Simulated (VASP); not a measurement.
# ScPd (Pm-3m) in VASP: further runs

The runs below take ScPd through single point, with PBEsol.

Program: VASP 6.6.1. These are calculated values, not measurements. Logs are shortened: lines on timing, memory, paths and dates and some standing lists are left out, and cuts for length are marked.

### 1 The cell of the first run

It takes space group Pm-3m (No. 221, cubic). The conventional cell has a = 3.283 Å, b = 3.283 Å, c = 3.283 Å, α = 90.00°, β = 90.00°, γ = 90.00°. Sc (site symmetry m-3m) has 8 Pd at 2.84 Å and 6 Sc at 3.28 Å within 3.7 Å. Pd (site symmetry m-3m) has 8 Sc at 2.84 Å and 6 Pd at 3.28 Å within 3.7 Å.

### 2 Single point, PBEsol

INCAR

```
PREC     = Accurate       # precision mode
ENCUT    = 520            # plane-wave cutoff, eV
EDIFF    = 1E-7           # SCF threshold, eV
ISMEAR   = 0              # smearing method
SIGMA    = 0.1            # smearing width, eV
LREAL    = F              # projectors in reciprocal space
LASPH    = T              # aspherical terms in the spheres
NELM     = 100            # most SCF steps
ALGO     = Normal         # electronic algorithm
ISIF     = 2              # what is computed and relaxed
LWAVE    = F              # write WAVECAR
LCHARG   = F              # write CHGCAR
GGA      = PS             # functional
NBANDS   = 18             # bands
```

KPOINTS

```
regular mesh
0
Gamma
  6 6 6
```

POSCAR

```
ScPd
1.0
    3.2830000000      0.0000000000      0.0000000000
    0.0000000000      3.2830000000      0.0000000000
    0.0000000000      0.0000000000      3.2830000000
Sc Pd
1 1
Direct
    0.5000000000      0.5000000000      0.5000000000
    0.0000000000      0.0000000000      0.0000000000
```

Potentials or basis: VASP PAW PBE potentials, release 64 (Sc_sv, Pd).

Started as:

```sh
> cat potpaw_PBE.64/Sc_sv/POTCAR potpaw_PBE.64/Pd/POTCAR > POTCAR
> mpirun -np 1 vasp_std > vasp.out
```

OUTCAR:

```text
PREC = Accurate
   ENCUT = 520
   EDIFF = 1E-7
   ISMEAR = 0
   LREAL = F
   LASPH = T
   NELM = 100
   ISIF = 2
   GGA = PS

 ion  position               nearest neighbor table
   1  0.500  0.500  0.500-   2 2.84   2 2.84   2 2.84   2 2.84   2 2.84   2 2.84   2 2.84   2 2.84

   2  0.000  0.000  0.000-   1 2.84   1 2.84   1 2.84   1 2.84   1 2.84   1 2.84   1 2.84   1 2.84

  LATTYP: Found a simple cubic cell.
 ALAT       =     3.2830000000

  Lattice vectors:

 A1 = (   3.2830000000,   0.0000000000,   0.0000000000)
 A2 = (   0.0000000000,   3.2830000000,   0.0000000000)
 A3 = (   0.0000000000,   0.0000000000,   3.2830000000)

Analysis of symmetry for initial positions (statically):
=====================================================================
 Subroutine PRICEL returns:
 Original cell was already a primitive cell.

 Routine SETGRP: Setting up the symmetry group for a
 simple cubic supercell.

 Subroutine GETGRP returns: Found 48 space group operations
[... 9 lines left out ...]

 Routine SETGRP: Setting up the symmetry group for a
 simple cubic supercell.

 Subroutine GETGRP returns: Found 48 space group operations
[... 11 lines left out ...]
                                     Primitive cell

  volume of cell :      35.3845

  direct lattice vectors                    reciprocal lattice vectors
     3.283000000  0.000000000  0.000000000     0.304599452  0.000000000  0.000000000
     0.000000000  3.283000000  0.000000000     0.000000000  0.304599452  0.000000000
     0.000000000  0.000000000  3.283000000     0.000000000  0.000000000  0.304599452

  length of vectors
     3.283000000  3.283000000  3.283000000     0.304599452  0.304599452  0.304599452

  position of ions in fractional coordinates (direct lattice)
     0.500000000  0.500000000  0.500000000
     0.000000000  0.000000000  0.000000000

  ion indices of the primitive-cell ions
   primitive index   ion index
                 1           1
                 2           2

----------------------------------------------------------------------------------------

 KPOINTS: regular mesh

Automatic generation of k-mesh.
 Grid dimensions read from file:
 generate k-points for:    6    6    6

 Generating k-lattice:

  Cartesian coordinates                     Fractional coordinates (reciprocal lattice)
     0.050766575  0.000000000  0.000000000     0.166666667  0.000000000  0.000000000
     0.000000000  0.050766575  0.000000000     0.000000000  0.166666667  0.000000000
     0.000000000  0.000000000  0.050766575     0.000000000  0.000000000  0.166666667

  Length of vectors
     0.050766575  0.050766575  0.050766575

  Shift w.r.t. Gamma in fractional coordinates (k-lattice)
     0.000000000  0.000000000  0.000000000

 Subroutine IBZKPT returns following result:
 ===========================================

 Found     20 irreducible k-points:

 Following reciprocal coordinates:
            Coordinates               Weight
  0.000000  0.000000  0.000000      1.000000
  0.166667  0.000000  0.000000      6.000000
  0.333333  0.000000  0.000000      6.000000
  0.500000  0.000000  0.000000      3.000000
  0.166667  0.166667  0.000000     12.000000
  0.333333  0.166667  0.000000     24.000000
[... 12 lines left out ...]
  0.500000  0.500000  0.333333      6.000000
  0.500000  0.500000  0.500000      1.000000
   k-points           NKPTS =     20   k-points in BZ     NKDIM =     20   number of bands    NBANDS=     18
   number of dos      NEDOS =    301   number of ions     NIONS =      2
   total plane-waves  NPLWV =  13824
   dimension x,y,z NGX =    24 NGY =   24 NGZ =   24
   dimension x,y,z NGXF=    48 NGYF=   48 NGZF=   48
   ions per type =               1   1
   NGX,Y,Z   is equivalent  to a cutoff of  12.15, 12.15, 12.15 a.u.
   NGXF,Y,Z  is equivalent  to a cutoff of  24.31, 24.31, 24.31 a.u.
 SYSTEM =  unknown system
   PREC   = accura    normal or accurate (medium, high low for compatibility)
   ISTART =      0    job   : 0-new  1-cont  2-samecut
   ICHARG =      2    charge: 1-file 2-atom 10-const
   ISPIN  =      1    spin polarized calculation?
   LNONCOLLINEAR =      F non collinear calculations
   LSORBIT =      F    spin-orbit coupling
   LASPH  =      T    aspherical Exc in radial PAW
   ENCUT  =  520.0 eV  38.22 Ry    6.18 a.u.   6.10  6.10  6.10*2*pi/ulx,y,z
   NELM   =    100;   NELMIN=  2; NELMDL= -5     # of ELM steps
   EDIFF  = 0.1E-06   stopping-criterion for ELM
   LREAL  =      F    real-space projection
   EDIFFG = 0.1E-05   stopping-criterion for IOM
   NSW    =      0    number of steps for IOM
   IBRION =     -1    ionic relax: 0-MD 1-quasi-New 2-CG
   NFREE  =      0    steps in history (QN), initial steepest desc. (CG)
   ISIF   =      2    stress and relaxation
   ISYM   =      2    0-nonsym 1-usesym 2-fastsym
   POTIM  = 0.5000    time-step for ionic-motion
   TEBEG  =    0.0;   TEEND  =   0.0 temperature during run
   PSTRESS=    0.0 pullay stress
   NELECT =      21.0000    total number of electrons
   NUPDOWN=      -1.0000    fix difference up-down
   EMIN   =  10.00;   EMAX   =-10.00  energy-range for DOS
   EFERMI =   0.00;   METHOD = LEGACY
   ISMEAR =     0;   SIGMA  =   0.10  broadening in eV -4-tet -1-fermi 0-gaus
   EFERMI_NEDOS =   21; number of points for ismear=-14 and -15
   IALGO  =     38    algorithm
   IMIX   =      4    mixing-type and parameters
     AMIX     =   0.40;   BMIX     =  1.00
     AMIX_MAG =   1.60;   BMIX_MAG =  1.00
  volume/ion in A,a.u.               =      17.69       119.39
  Fermi-wavevector in a.u.,A,eV,Ry     =   1.375763  2.599816 25.752082  1.892725
  Thomas-Fermi vector in A             =   2.501069
   LORBIT       =      0    0 simple, 1 ext, 2 COOP (PROOUT), +10 PAW based schemes
   GGA     = PS    functional components
   LHFCALC =     F    Hartree Fock is set to
   AEXX    =    0.0000 exact exchange contribution
   IVDW    =     0    specifies the selected vdW correction
   LEPSILON=     F    determine dielectric tensor
   LRPA    =     F    only Hartree local field effects (RPA)
 non-spin polarized calculation
 Gauss-broadening in eV      SIGMA  =   0.10
  energy-cutoff  :      520.00
  volume of cell :       35.38
 maximum number of plane-waves:       976
   NGX = 13   NGY = 13   NGZ = 13

 number of electron      21.0000005 magnetization

 Free energy of the ion-electron system (eV)
  ---------------------------------------------------
  ext. energy  EPLUGINS =         0.00000000
  ---------------------------------------------------
  free energy    TOTEN  =       -14.41116220 eV

  energy without entropy =      -14.40699052  energy(sigma->0) =      -14.40907636

 E-fermi :   7.3843     XC(G=0): -11.8697

 val. band max:        7.3022225531   @ k =   0.5000   0.0000   0.0000
 cond. band min:       7.4013186804   @ k =   0.5000   0.3333   0.3333
 fundamental gap:      0.0990961273
 Fermi energy:         7.3842615253

 k-point     1 :       0.0000    0.0000    0.0000
  band No.  band energies     occupation
      1     -42.3671      2.00000
      2     -20.9800      2.00000
      3     -20.9800      2.00000
      4     -20.9800      2.00000
      5       0.4898      2.00000
      6       2.5706      2.00000
[... 10 lines left out ...]
     17      14.8778      0.00000
     18      14.8778      0.00000

 k-point     2 :       0.1667    0.0000    0.0000
  band No.  band energies     occupation
      1     -42.3619      2.00000
      2     -21.0365      2.00000
      3     -20.9767      2.00000
      4     -20.9767      2.00000
      5       0.9596      2.00000
      6       2.7239      2.00000
[... 10 lines left out ...]
     17      16.1111      0.00000
     18      16.1111      0.00000

 k-point     3 :       0.3333    0.0000    0.0000
  band No.  band energies     occupation
      1     -42.3515      2.00000
      2     -21.1477      2.00000
      3     -20.9700      2.00000
      4     -20.9700      2.00000
      5       2.1250      2.00000
      6       3.0782      2.00000
[... 10 lines left out ...]
     17      18.6918      0.00000
     18      18.6918      0.00000

 k-point     4 :       0.5000    0.0000    0.0000
  band No.  band energies     occupation
      1     -42.3463      2.00000
      2     -21.2026      2.00000
      3     -20.9667      2.00000
      4     -20.9667      2.00000
      5       2.8161      2.00000
      6       3.2900      2.00000
[... 10 lines left out ...]
     17      21.3309      0.00000
     18      21.3499      0.00000

 k-point     5 :       0.1667    0.1667    0.0000
  band No.  band energies     occupation
      1     -42.3569      2.00000
      2     -21.0362      2.00000
      3     -21.0269      2.00000
      4     -20.9728      2.00000
      5       1.3847      2.00000
      6       2.8844      2.00000
[... 10 lines left out ...]
     17      14.8004      0.00000
     18      16.9549      0.00000

 k-point     6 :       0.3333    0.1667    0.0000
  band No.  band energies     occupation
      1     -42.3468      2.00000
      2     -21.1399      2.00000
      3     -21.0215      2.00000
      4     -20.9650      2.00000
      5       2.3547      2.00000
      6       3.1611      2.00000
[... 223 lines left out ...]
 k-point    17 :       0.3333    0.3333    0.3333
  band No.  band energies     occupation
      1     -42.3235      2.00000
      2     -21.1092      2.00000
      3     -21.1084      2.00000
      4     -21.1084      2.00000
      5       3.1572      2.00000
      6       3.4883      2.00000
[... 10 lines left out ...]
     17      14.6141      0.00000
     18      14.7134      0.00000

 k-point    18 :       0.5000    0.3333    0.3333
  band No.  band energies     occupation
      1     -42.3188      2.00000
      2     -21.1589      2.00000
      3     -21.1047      2.00000
      4     -21.1025      2.00000
      5       3.0713      2.00000
      6       3.3907      2.00000
[... 10 lines left out ...]
     17      14.6604      0.00000
     18      16.6112      0.00000

 k-point    19 :       0.5000    0.5000    0.3333
  band No.  band energies     occupation
      1     -42.3141      2.00000
      2     -21.1539      2.00000
      3     -21.1539      2.00000
      4     -21.0996      2.00000
      5       3.0816      2.00000
      6       3.3630      2.00000
[... 10 lines left out ...]
     17      13.6693      0.00000
     18      15.1630      0.00000

 k-point    20 :       0.5000    0.5000    0.5000
  band No.  band energies     occupation
      1     -42.3093      2.00000
      2     -21.1504      2.00000
      3     -21.1504      2.00000
      4     -21.1504      2.00000
      5       3.2832      2.00000
      6       3.2832      2.00000
[... 10 lines left out ...]
     17      15.1533      0.00000
     18      15.1533      0.00000

------------------------ aborting loop because EDIFF is reached ----------------------------------------

  FORCE on cell =-STRESS in cart. coord.  units (eV):
  Direction    XX          YY          ZZ          XY          YZ          ZX
  --------------------------------------------------------------------------------------
  -------------------------------------------------------------------------------------
  Total       -0.4772128     -0.4772128     -0.4772128      0.0000000     -0.0000000      0.0000000
  in kB      -21.6077720    -21.6077720    -21.6077720      0.0000000     -0.0000000      0.0000000
  external PRESSURE =     -21.6077720 kB  Pullay stress =       0.0000000 kB

 VOLUME and BASIS-vectors are now :
 -----------------------------------------------------------------------------
  energy-cutoff  :      520.00
  volume of cell :       35.38
      direct lattice vectors                 reciprocal lattice vectors
     3.283000000  0.000000000  0.000000000     0.304599452  0.000000000  0.000000000
     0.000000000  3.283000000  0.000000000     0.000000000  0.304599452  0.000000000
     0.000000000  0.000000000  3.283000000     0.000000000  0.000000000  0.304599452

 POSITION                                       TOTAL-FORCE (eV/Angst)
 -----------------------------------------------------------------------------------
      1.64150      1.64150      1.64150         0.000000      0.000000      0.000000
      0.00000      0.00000      0.00000         0.000000      0.000000      0.000000
 -----------------------------------------------------------------------------------
    total drift:                                0.000000      0.000000     -0.000000

  FREE ENERGIE OF THE ION-ELECTRON SYSTEM (eV)
  ---------------------------------------------------
  free  energy   TOTEN  =       -14.4111621965 eV

  energy  without entropy=      -14.4069905155  energy(sigma->0) =      -14.40907636
```

Run time: 8.8 s. Hardware: 1 thread of Intel Xeon Platinum 8559C (Emerald Rapids), shared host; peak memory 0.14 GiB.

Results:

```yaml
Free_energy: -14.4112 eV
Pressure: -2.2 GPa
```

Levels at points of the mesh, in eV from the Fermi level:
| k point | band 8 | band 9 | band 10 | band 11 | band 12 | band 13 |
| --- | --- | --- | --- | --- | --- | --- |
| (0.00, 0.00, 0.00) | -2.98 | -2.98 | -2.98 | 1.06 | 1.06 | 3.17 |
| (0.50, 0.00, 0.00) | -3.26 | -3.14 | -2.70 | -0.83 | -0.08 | 1.23 |
| (0.50, 0.50, 0.00) | -3.76 | -2.10 | -0.67 | 0.53 | 0.53 | 1.54 |
| (0.50, 0.50, 0.50) | -2.07 | -2.07 | -1.23 | -1.23 | -1.23 | 3.56 |

Caveat: the PAW data sets were made with another functional, which shifts forces and pressure a little.

(Continued in part 2 of 2.)
